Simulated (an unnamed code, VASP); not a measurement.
## ZnF2: VASP beside the unnamed code

One calculation is typed for both programs; each brings its own data sets. How far apart do they land? The cell is taken from a series of runs on this material, whose earlier steps may have relaxed, scaled, displaced or heated it; both programs get it as it stands.

Main program and level: unnamed code; plane waves, with VASP 6.6.1 beside it; r2SCAN.

## Step 1: The structure

The structure is tetragonal, space group P4_2/mnm (No. 136). The conventional cell has a = 4.705 Å, b = 4.705 Å, c = 3.134 Å, α = 90.00°, β = 90.00°, γ = 90.00°. Zn has 6 F at 2.01 to 2.05 Å nearest. Nearest to F lie 3 Zn at 2.01 to 2.05 Å. Farther neighbours and most contacts between anions are not listed.

Structure file:

```
Zn F
1.0
     4.70480    0.00000    0.00000
     0.00000    4.70480    0.00000
     0.00000    0.00000    3.13380
Zn F
2 4
Direct
  0.00000 0.00000 0.00000
  0.50000 0.50000 0.50000
  0.30240 0.30240 0.00000
  0.19760 0.80240 0.50000
  0.69760 0.69760 0.00000
  0.80240 0.19760 0.50000
```

## Step 2: VASP: relaxation of cell and atoms, r2SCAN

The relaxed volume is the usual yardstick between codes: in a stiff, nearly cubic crystal its relative difference is about their pressure difference at one cell divided by the bulk modulus.

Lines of VASP's logs that name or quote its potential files are left out.

Input file INCAR:

```
SYSTEM = ZnF2
PREC = Accurate
ENCUT = 660
EDIFF = 1E-07
NELM = 120
ISMEAR = 0
SIGMA = 0.02
LREAL = .FALSE.
ALGO = Normal
METAGGA = R2SCAN
LASPH = .TRUE.
NBANDS = 32
LORBIT = 11
LWAVE = .FALSE.
LCHARG = .FALSE.
ISIF = 3
IBRION = 2
NSW = 80
EDIFFG = -0.005
GGA_COMPAT = .FALSE.
NELMIN = 4
EFERMI = MIDGAP
LMIXTAU = .TRUE.
KPAR = 2
```

Input file POSCAR:

```
ZnF2
1.0
    4.7048000000      0.0000000000      0.0000000000
    0.0000000000      4.7048000000      0.0000000000
    0.0000000000      0.0000000000      3.1338000000
Zn F
2 4
Direct
    0.0000000000      0.0000000000      0.0000000000
    0.5000000000      0.5000000000      0.5000000000
    0.3024001020      0.3024001020      0.0000000000
    0.1975998980      0.8024001020      0.5000000000
    0.6975998980      0.6975998980      0.0000000000
    0.8024001020      0.1975998980      0.5000000000
```

Input file KPOINTS:

```
Automatic mesh
0
Gamma
4 4 6
0 0 0
```

PAW data sets: Zn and F (PBE family, release 64).

Run with:

```
$ mpirun -np 2 vasp_std
```

Numbers of over 12 decimals in the logs are rounded to 6 here.

The log of the run:

```text
[banner, memory and clock lines left out]
running    2 mpi-ranks, on    1 nodes
 distrk:  each k-point on    1 cores,    2 groups
 distr:  one band on    1 cores,    1 groups

 POSCAR found type information on POSCAR ZnF
 POSCAR found :  2 types and       6 ions
|                                                                             |
|               ----> ADVICE to this user running VASP <----                  |
|                                                                             |
|     You enforced a specific xc type in the INCAR file but a different       |
|     [... a line on the potential file left out ...]
|     I HOPE YOU KNOW WHAT YOU ARE DOING!                                     |
|                                                                             |

 LDA part: xc-table for (None), standard interpolation
 POSCAR, INCAR and KPOINTS ok, starting setup
 FFT: planning ... GRIDC
 FFT: planning ... GRID_SOFT
 FFT: planning ... GRID
 WAVECAR not read
 entering main loop
       N       E                     dE             d eps       ncg     rms          rms(c)
DAV:   1     0.644024923125E+03    0.64402E+03   -0.32145E+04  1544   0.266E+03
DAV:   2     0.161092750273E+02   -0.62792E+03   -0.60022E+03  1720   0.607E+02
DAV:   3    -0.584999558593E+02   -0.74609E+02   -0.74134E+02  1776   0.210E+02
DAV:   4    -0.601909527360E+02   -0.16910E+01   -0.16896E+01  1760   0.335E+01
DAV:   5    -0.602046247635E+02   -0.13672E-01   -0.13671E-01  1784   0.295E+00    0.134E+01
DAV:   6    -0.488101636737E+02    0.11394E+02   -0.36526E+00  1952   0.442E+01    0.950E+00
DAV:   7    -0.450128904960E+02    0.37973E+01   -0.35398E+00  2080   0.202E+01    0.435E+00
DAV:   8    -0.525762096407E+02   -0.75633E+01   -0.22901E+00  2008   0.328E+01    0.152E+00
DAV:   9    -0.447273322852E+02    0.78489E+01   -0.13038E+00  1816   0.233E+01    0.124E+00
DAV:  10    -0.455794488750E+02   -0.85212E+00   -0.49630E-01  1536   0.583E+00    0.481E-01
DAV:  11    -0.455637261850E+02    0.15723E-01   -0.12107E-02  2144   0.235E+00    0.243E-01
DAV:  12    -0.456458461991E+02   -0.82120E-01   -0.12392E-02  1896   0.159E+00    0.161E-01
DAV:  13    -0.456844908538E+02   -0.38645E-01   -0.14274E-02  2144   0.217E+00    0.658E-02
DAV:  14    -0.456871894049E+02   -0.26986E-02   -0.22917E-03  1784   0.430E-01    0.705E-02
[...]
DAV:  20    -0.456875555476E+02    0.85069E-05   -0.20779E-06  1800   0.519E-02    0.148E-02
DAV:  21    -0.456875652951E+02   -0.97475E-05   -0.44167E-06  1656   0.187E-02    0.100E-02
DAV:  22    -0.456875663669E+02   -0.10718E-05   -0.11418E-07  1208   0.472E-03    0.932E-03
DAV:  23    -0.456875695962E+02   -0.32293E-05   -0.39376E-07  1584   0.130E-02    0.685E-03
DAV:  24    -0.456875764630E+02   -0.68668E-05   -0.19640E-06  1744   0.231E-02    0.182E-03
DAV:  25    -0.456875772569E+02   -0.79396E-06   -0.16386E-07  1120   0.536E-03    0.117E-03
DAV:  26    -0.456875779477E+02   -0.69078E-06   -0.79136E-08   856   0.279E-03    0.544E-04
DAV:  27    -0.456875779908E+02   -0.43140E-07   -0.14139E-08   864   0.252E-03
   1 F= -.45687578E+02 E0= -.45687578E+02  d E =-.456876E+02
[...]
2 F= -.45687901E+02 E0= -.45687901E+02  d E =-.323219E-03
[...]
3 F= -.45687920E+02 E0= -.45687920E+02  d E =-.342399E-03
[...]
4 F= -.45687951E+02 E0= -.45687951E+02  d E =-.372873E-03
 curvature:  -0.63 expect dE=-0.878E-04 dE for cont linesearch -0.492E-06
 trial: gam= 0.35525 g(F)=  0.409E-04 g(S)=  0.996E-04 ort = 0.166E-04 (trialstep = 0.106E+01)
 search vector abs. value=  0.196E-03
 bond charge predicted
       N       E                     dE             d eps       ncg     rms          rms(c)
DAV:   1    -0.456885908090E+02   -0.64000E-03   -0.74478E-02  1536   0.249E+00    0.221E-01
DAV:   2    -0.456879757634E+02    0.61505E-03   -0.51150E-03  1736   0.650E-01    0.659E-02
DAV:   3    -0.456879192560E+02    0.56507E-04   -0.95954E-05  1880   0.309E-01    0.382E-02
DAV:   4    -0.456879021387E+02    0.17117E-04   -0.67634E-05  2104   0.159E-01    0.888E-03
DAV:   5    -0.456879219062E+02   -0.19768E-04   -0.91358E-05  1552   0.103E-01    0.443E-03
DAV:   6    -0.456879665719E+02   -0.44666E-04   -0.14091E-05  1552   0.347E-02    0.196E-03
DAV:   7    -0.456879651306E+02    0.14413E-05   -0.13168E-06  1680   0.115E-02    0.124E-03
DAV:   8    -0.456879645922E+02    0.53841E-06   -0.92864E-08  1056   0.609E-03    0.499E-04
DAV:   9    -0.456879650477E+02   -0.45548E-06   -0.21323E-07  1048   0.637E-03    0.261E-04
DAV:  10    -0.456879647769E+02    0.27084E-06   -0.42877E-08   976   0.356E-03    0.201E-04
DAV:  11    -0.456879647436E+02    0.33242E-07   -0.58268E-09   792   0.169E-03
   5 F= -.45687965E+02 E0= -.45687965E+02  d E =-.138795E-04
 trial-energy change:   -0.000014  1 .order   -0.000094   -0.000155   -0.000033
 step:   1.3493(harm=  1.3493)  dis= 0.00128  next Energy=   -45.688050 (dE=-0.988E-04)
 reached required accuracy - stopping structural energy minimisation
```

Hardware: 2 MPI ranks of Intel Xeon 6975P-C (Granite Rapids), shared host.

Parts of OUTCAR (step 2):

```text
ion  position               nearest neighbor table
   1  0.000  0.000  0.000-   3 2.01   5 2.01   4 2.05   6 2.05   4 2.05   6 2.05
   2  0.500  0.500  0.500-   4 2.01   6 2.01   5 2.05   3 2.05   3 2.05   5 2.05
   3  0.302  0.302  0.000-   1 2.01   2 2.05   2 2.05
   4  0.198  0.802  0.500-   2 2.01   1 2.05   1 2.05
   5  0.698  0.698  0.000-   1 2.01   2 2.05   2 2.05
   6  0.802  0.198  0.500-   2 2.01   1 2.05   1 2.05

  LATTYP: Found a simple tetragonal cell.
 ALAT       =     4.7048000000
 C/A-ratio  =     0.6660856997

 Subroutine GETGRP returns: Found 16 space group operations
 (whereof  8 operations were pure point group operations)

The static configuration has the point symmetry D_2h.
 The point group associated with its full space group is D_4h.

 Found     24 irreducible k-points:

   k-points           NKPTS =     24   k-points in BZ     NKDIM =     24   number of bands    NBANDS=     32

   dimension x,y,z NGX =    40 NGY =   40 NGZ =   28
   dimension x,y,z NGXF=    80 NGYF=   80 NGZF=   56

   ENCUT  =  660.0 eV  48.51 Ry    6.96 a.u.   9.86  9.86  6.56*2*pi/ulx,y,z

   NELECT =      52.0000    total number of electrons

 k-points in reciprocal lattice and weights: Automatic mesh
   0.00000000  0.00000000  0.00000000       0.010
   0.25000000  0.00000000  0.00000000       0.042
   0.50000000  0.00000000  0.00000000       0.021
   0.25000000  0.25000000  0.00000000       0.042
   0.50000000  0.25000000  0.00000000       0.042
   0.50000000  0.50000000  0.00000000       0.010
   0.00000000  0.00000000  0.16666667       0.021
   0.25000000  0.00000000  0.16666667       0.083
   0.50000000  0.00000000  0.16666667       0.042
[...]
0.50000000  0.25000000  0.50000000       0.042
   0.50000000  0.50000000  0.50000000       0.010

 average (electrostatic) potential at core
       1 -42.4152       2 -42.4152       3 -83.1480       4 -83.1480       5 -83.1480
       6 -83.1480

 E-fermi :   0.4723

 k-point     1 :       0.0000    0.0000    0.0000
  band No.  band energies     occupation
    ...
     22      -3.3014      2.00000
     23      -2.9739      2.00000
     24      -2.0136      2.00000
     25      -2.0136      2.00000
     26      -1.6308      2.00000
     27       2.5754      0.00000
     28       8.6034      0.00000
     29       8.7867      0.00000
     30       8.7867      0.00000
     31      12.5083      0.00000
    ...

 k-point     2 :       0.2500    0.0000    0.0000
  band No.  band energies     occupation
    ...
     22      -3.1068      2.00000
     23      -2.9713      2.00000
     24      -2.0682      2.00000
     25      -2.0486      2.00000
     26      -1.7869      2.00000
     27       3.4034      0.00000
     28       7.1201      0.00000
     29       9.1172      0.00000
     30       9.6284      0.00000
     31      12.1879      0.00000
    ...

 k-point     3 :       0.5000    0.0000    0.0000
  band No.  band energies     occupation
    ...
     22      -3.3566      2.00000
     23      -2.3001      2.00000
     24      -2.3001      2.00000
     25      -2.1028      2.00000
     26      -2.1028      2.00000
     27       5.2008      0.00000
     28       5.2008      0.00000
     29       9.7098      0.00000
     30       9.7098      0.00000
     31      12.2455      0.00000
    ...

  Total        0.0071985      0.0071985      0.0179324      0.0000000      0.0000000      0.0000000
  in kB        0.1663615      0.1663615      0.4144258      0.0000000      0.0000000      0.0000000
  external PRESSURE =       0.2490496 kB  Pullay stress =       0.0000000 kB

  energy-cutoff  :      660.00
  volume of cell :       69.33
      direct lattice vectors                 reciprocal lattice vectors
     4.704751325  0.000000000  0.000000000     0.212551085  0.000000000  0.000000000
    -0.000000000  4.704751325  0.000000000     0.000000000  0.212551085  0.000000000
     0.000000000  0.000000000  3.132048483     0.000000000  0.000000000  0.319279860

 POSITION                                       TOTAL-FORCE (eV/Angst)
 -----------------------------------------------------------------------------------
      0.00000      0.00000      0.00000         0.000000     -0.000000      0.000000
      2.35238      2.35238      1.56602         0.000000     -0.000000      0.000000
      1.42537      1.42537      0.00000         0.002649      0.002649     -0.000000
      0.92701      3.77774      1.56602        -0.002649      0.002649      0.000000
      3.27938      3.27938      0.00000        -0.002649     -0.002649      0.000000
      3.77774      0.92701      1.56602         0.002649     -0.002649      0.000000
 -----------------------------------------------------------------------------------
    total drift:                                0.000000      0.000000      0.000000

  FREE ENERGIE OF THE ION-ELECTRON SYSTEM (eV)
  ---------------------------------------------------
  free  energy   TOTEN  =       -45.6879647436 eV

  energy  without entropy=      -45.6879647436  energy(sigma->0) =      -45.68796474

 reached required accuracy - stopping structural energy minimisation

 total charge
# of ion       s       p       d       tot
------------------------------------------
    1        0.310   0.343   9.964  10.617
    2        0.310   0.343   9.964  10.617
    3        1.734   4.397   0.000   6.131
    4        1.734   4.397   0.000   6.131
    5        1.734   4.397   0.000   6.131
    6        1.734   4.397   0.000   6.131
--------------------------------------------------
tot          7.554  18.276  19.927  45.758

[... 3 further parts left out ...]
```

The run keeps the 16 symmetry operations of its start, so it cannot find a distortion of lower symmetry.

[end of part 1 of 2]

[Lines on the potential files, build, host, timing and source positions are cut from VASP's logs without a mark.]

[Logs are printed without paths, hosts, clocks, repeated set-up lines and the standing remarks that a program may print on its own settings, such as how far it seeks lower states.]

[Hosts, paths, dates, database ids (printed as entryN), source tags and the programs' standing remarks are cut or masked in the printed files.]

[VASP runs that did not converge can be left out without a line of their own.]
